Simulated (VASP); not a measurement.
# Vibrations of HgBr (Kuzminite): a test of the settings, part 3 of 3

Aim: test the modes of HgBr (Kuzminite) against the numerical settings. The starting structure is a measured crystal structure from the Crystallography Open Database.

VASP 6.6.1.

Results so far: reference A1g (2) 208.8 cm⁻¹; a 4×4×4 mesh A1g (2) 209.0 cm⁻¹; a cutoff of 230 eV A1g (2) 208.8 cm⁻¹.

The database entry behind the starting cell is an old determination (1926), so it need not match the best structure at ambient conditions.

### 5. Modes with an 8×8×8 mesh

Level of this step: LDA; plane waves and PAW (Hg, Br) (VASP).

Against step 2 the input has an 8×8×8 mesh.

The input, INCAR:

```
SYSTEM = HgBr
PREC = Accurate
ENCUT = 450
EDIFF = 1E-08
NELM = 100
ISMEAR = 0
SIGMA = 0.03
LREAL = .FALSE.
ALGO = Normal
GGA = CA
NBANDS = 25
LORBIT = 11
LWAVE = .FALSE.
LCHARG = .FALSE.
KPAR = 4
IBRION = 8
LEPSILON = .TRUE.
ISIF = 2
```

The input, POSCAR:

```
HgBr
1.0
   -2.2276986862      2.2276986862      5.5750598188
    2.2276986862     -2.2276986862      5.5750598188
    2.2276986862      2.2276986862     -5.5750598188
Hg Br
2 2
Direct
    0.8844124121      0.8844124121      0.0000000000
    0.1155875879      0.1155875879      0.0000000000
    0.6530222009      0.6530222009      0.0000000000
    0.3469777991      0.3469777991      0.0000000000
```

The input, KPOINTS:

```
Automatic mesh
0
Gamma
8 8 8
0 0 0
```

The projector-augmented-wave data sets are Hg and Br (LDA family, release 64).

Command:

```bash
$ mpirun -np 4 vasp_std
```

Output:

```text
[... set-up lines as in an earlier step ...]
 entering main loop
       N       E                     dE             d eps       ncg     rms          rms(c)
DAV:   1     0.255082391171E+03    0.25508E+03   -0.16488E+04  2950   0.122E+03
DAV:   2     0.658987258413E+01   -0.24849E+03   -0.24048E+03  3353   0.307E+02
DAV:   3    -0.812503077075E+01   -0.14715E+02   -0.14656E+02  3533   0.731E+01
DAV:   4    -0.825009664780E+01   -0.12507E+00   -0.12495E+00  3295   0.683E+00
[...]
DAV:  14    -0.768389808612E+01    0.10839E-06   -0.93695E-07  3340   0.759E-03    0.969E-04
DAV:  15    -0.768389807860E+01    0.75170E-08   -0.13282E-07  3176   0.324E-03    0.841E-04
DAV:  16    -0.768389807771E+01    0.88994E-09   -0.42332E-09  1610   0.334E-04
   1 F= -.76838981E+01 E0= -.76838981E+01  d E =-.201064E-19
 Linear response reoptimize wavefunctions to high precision
DAV:   1    -0.768389807810E+01   -0.38608E-09   -0.33474E-10  1646   0.121E-04
DAV:   2    -0.768389807811E+01   -0.13642E-10   -0.43567E-11  1544   0.393E-05
 Linear response G [H, r] |phi>, progress :
  Direction:   1
[...]
RMM:  10    -0.143344454220E+00    0.80960E-08    0.95375E-08 10648   0.199E-05    0.241E-06
 first order change of Fermi-energy  -0.15894E-04
 force on displaced ion       3 direction 1 :  -1.658   0.000   0.000
 Born effective charge ion    3 direction 1 :  -1.612   0.000  -0.000
 Linear response progress:
  Degree of freedom:   4/  4
       N       E                     dE             d eps       ncg     rms          rms(c)
RMM:   1    -0.149705517880E+00   -0.14971E+00    0.10027E-01  6611   0.162E+00
RMM:   2    -0.149494772129E+00    0.21075E-03   -0.21204E-03  4549   0.270E-01    0.180E-01
RMM:   3    -0.149620607761E+00   -0.12584E-03   -0.12462E-04  4706   0.541E-02    0.112E-01
RMM:   4    -0.150076123673E+00   -0.45552E-03   -0.44161E-05  4710   0.290E-02    0.213E-02
[...]
RMM:   9    -0.150009030414E+00   -0.73797E-07   -0.14711E-08  5001   0.603E-05    0.221E-05
RMM:  10    -0.150009179276E+00   -0.14886E-06   -0.13882E-08  5074   0.316E-05    0.654E-06
RMM:  11    -0.150009176474E+00    0.28026E-08   -0.93471E-09  4850   0.216E-05    0.129E-06
 first order change of Fermi-energy   0.73865E-01
 force on displaced ion       3 direction 3 :  -0.000  -0.000  -6.007
 Born effective charge ion    3 direction 3 :   0.000   0.000  -2.546
 Born effective charges drift removed
 Linear response finished
```

Run time: 17 min. Hardware: 4 MPI ranks of Intel Xeon Platinum 8488C (Sapphire Rapids), shared host; peak memory 3.9 GiB; 66 min of CPU time.

From OUTCAR (step 5):

```text
  Total        0.0078534      0.0078534     -0.0055814      0.0000000      0.0000000      0.0000000
  in kB        0.1136963      0.1136963     -0.0808038      0.0000000      0.0000000      0.0000000
  external PRESSURE =       0.0488629 kB  Pullay stress =       0.0000000 kB

 POSITION                                       TOTAL-FORCE (eV/Angst)
 -----------------------------------------------------------------------------------
      0.00000      0.00000      9.86130         0.000000      0.000000      0.000401
      0.00000      0.00000      1.28882         0.000000      0.000000     -0.000401
      0.00000      0.00000      7.28128         0.000000      0.000000      0.001107
      0.00000      0.00000      3.86884        -0.000000     -0.000000     -0.001107
 -----------------------------------------------------------------------------------
    total drift:                                0.000000     -0.000000     -0.000000

 MACROSCOPIC STATIC DIELECTRIC TENSOR (including local field effects in DFT)
 ------------------------------------------------------
           5.899384     0.000000     0.000000
           0.000000     5.899384     0.000000
          -0.000000     0.000000    10.246796
 ------------------------------------------------------

 MACROSCOPIC STATIC DIELECTRIC TENSOR IONIC CONTRIBUTION
 ------------------------------------------------------
          14.357109    -0.000000    -0.000000
          -0.000000    14.357109    -0.000000
          -0.000000    -0.000000     4.354847
 ------------------------------------------------------

[... 1 part as in an earlier step ...]

[... 1 further part left out ...]
```

With an 8×8×8 mesh the modes are at the top A1g (2) 208.8, A2u 152.1 cm⁻¹, at the bottom Eu 53.0, Eg (1) 31.8 cm⁻¹, with 2 more of the listed ones between; the largest shift is -0.1 cm⁻¹, in A1g (1), from the reference.

### 6. Modes with finite displacements

Against step 2 the input has IBRION = 6, NFREE = 2, POTIM = 0.015 and no LEPSILON (also changed: NSW).

Changes to INCAR since step 5:

```diff
@@ -15,4 +15,6 @@
 KPAR = 4
-IBRION = 8
-LEPSILON = .TRUE.
+IBRION = 6
+NFREE = 2
+POTIM = 0.015
+NSW = 1
 ISIF = 2
```

POSCAR is that of step 5.

The input, KPOINTS:

```
Automatic mesh
0
Gamma
6 6 6
0 0 0
```

Command:

```bash
$ mpirun -np 4 vasp_std
```

Output:

```text
[... set-up lines as in an earlier step ...]
 entering main loop
       N       E                     dE             d eps       ncg     rms          rms(c)
[... 16 cycles as in an earlier step ...]
   1 F= -.76839819E+01 E0= -.76839819E+01  d E =-.340420E-12
[... from here on, the cycles between the ionic steps are left out ...]
   2 F= -.76839061E+01 E0= -.76839061E+01  d E =-.456867E-12
   3 F= -.76839061E+01 E0= -.76839061E+01  d E =-.449828E-12
   4 F= -.76822334E+01 E0= -.76822334E+01  d E =-.364623E-16
   5 F= -.76822439E+01 E0= -.76822439E+01  d E =-.170092E-21
   6 F= -.76837956E+01 E0= -.76837956E+01  d E =-.466032E-12
   7 F= -.76837956E+01 E0= -.76837956E+01  d E =-.458318E-12
   8 F= -.76833105E+01 E0= -.76833105E+01  d E =-.175585E-14
   9 F= -.76833010E+01 E0= -.76833010E+01  d E =-.153194E-22
 Finite differences progress:
  Degree of freedom:   4/  4
  Displacement:        2/  2
  Total:               8/  8
```

The job ended after 3.6 min (4 MPI ranks; peak memory 1.9 GiB; 14 min of CPU time).

Parts of OUTCAR (step 6):

```text
  Total       -0.0203734     -0.0203734     -0.1745511      0.0000000      0.0000000      0.0000000
  in kB       -0.2949527     -0.2949527     -2.5270327      0.0000000      0.0000000      0.0000000
  external PRESSURE =      -1.0389794 kB  Pullay stress =       0.0000000 kB

 POSITION                                       TOTAL-FORCE (eV/Angst)
 -----------------------------------------------------------------------------------
      0.00000      0.00000      9.86130         0.000000      0.000000     -0.077101
      0.00000      0.00000      1.28882         0.000000      0.000000      0.007231
      0.00000      0.00000      7.26628        -0.000000     -0.000000      0.088473
      0.00000      0.00000      3.86884         0.000000      0.000000     -0.018602
 -----------------------------------------------------------------------------------
    total drift:                                0.000000      0.000000     -0.000066

  FREE ENERGIE OF THE ION-ELECTRON SYSTEM (eV)
  ---------------------------------------------------
  free  energy   TOTEN  =        -7.6833009540 eV

  energy  without entropy=       -7.6833009540  energy(sigma->0) =       -7.68330095

[... 2 parts as in an earlier step ...]

[... 1 further part left out ...]
[key lines of the parts left out:]
E-fermi :   1.1974
```

The last energy, forces and stress in OUTCAR belong to the last displaced cell, not to that of POSCAR.

With finite displacements the modes are at the top A1g (2) 208.9, A2u 152.1 cm⁻¹, at the bottom Eu 53.0, Eg (1) 31.9 cm⁻¹, with 2 more of the listed ones between; the largest shift is +0.2 cm⁻¹, in Eg (1), from the reference.

### 7. The runs compared

```
                 run  A1g (2)    A2u  A1g (1)  Eg (2)    Eu  Eg (1)                method  core minutes
           reference    208.8  152.1    127.2    96.4  53.0    31.7   perturbation theory          67.5
        a 4×4×4 mesh    209.0  152.1    128.1    96.8  53.1    31.7   perturbation theory          19.1
  a cutoff of 230 eV    208.8  151.5    127.2    96.8  54.3    32.9   perturbation theory          6.73
       an 8×8×8 mesh    208.8  152.1    127.1    96.4  53.0    31.8   perturbation theory          67.2
finite displacements    208.9  152.1    127.2    96.4  53.0    31.9  finite displacements          14.3
```

Modes are in cm⁻¹, degenerate ones as one, matched between runs by symmetry and order. A number in brackets counts the listed modes of one symmetry from the lowest. The symmetry labels come from an automatic analysis and can be wrong where levels nearly coincide. Core minutes are wall time times ranks of the run shown, on a shared host.

### 8. Results

| Quantity | Value |
| --- | --- |
| A1g (2), reference | 208.8 cm⁻¹ |
| Eg (1), reference | 31.7 cm⁻¹ |
| A1g (2), a 4×4×4 mesh | 209.0 cm⁻¹ |
| Eg (1), a 4×4×4 mesh | 31.7 cm⁻¹ |
| A1g (2), a cutoff of 230 eV | 208.8 cm⁻¹ |
| Eg (1), a cutoff of 230 eV | 32.9 cm⁻¹ |
| A1g (2), an 8×8×8 mesh | 208.8 cm⁻¹ |
| Eg (1), an 8×8×8 mesh | 31.8 cm⁻¹ |
| A1g (2), finite displacements | 208.9 cm⁻¹ |
| Eg (1), finite displacements | 31.9 cm⁻¹ |

**Reading.** The largest change comes with a cutoff of 230 eV: +1.3 cm⁻¹ in Eu. On finer settings the modes change by up to -0.1 cm⁻¹ in A1g (1) with an 8×8×8 mesh. Other changes move the modes by more: +0.9 cm⁻¹ in A1g (1) with a 4×4×4 mesh and +1.3 cm⁻¹ in Eu with a cutoff of 230 eV. The dielectric constants and Born charges in the logs aren't compared here; at a small gap they can be far off, and in a run without a gap they mean nothing. The frequencies are harmonic, and the splitting of polar modes by their long-range field is left out. Further runs on this material are not shown.

[Lines on the potential files, build, host, timing and source positions are cut from VASP's logs without a mark.]

[Logs are printed without paths, hosts, clocks, repeated set-up lines and the standing remarks that a program may print on its own settings, such as how far it seeks lower states.]

[Hosts, paths, dates, database ids (printed as entryN), source tags and the programs' standing remarks are cut or masked in the printed files.]
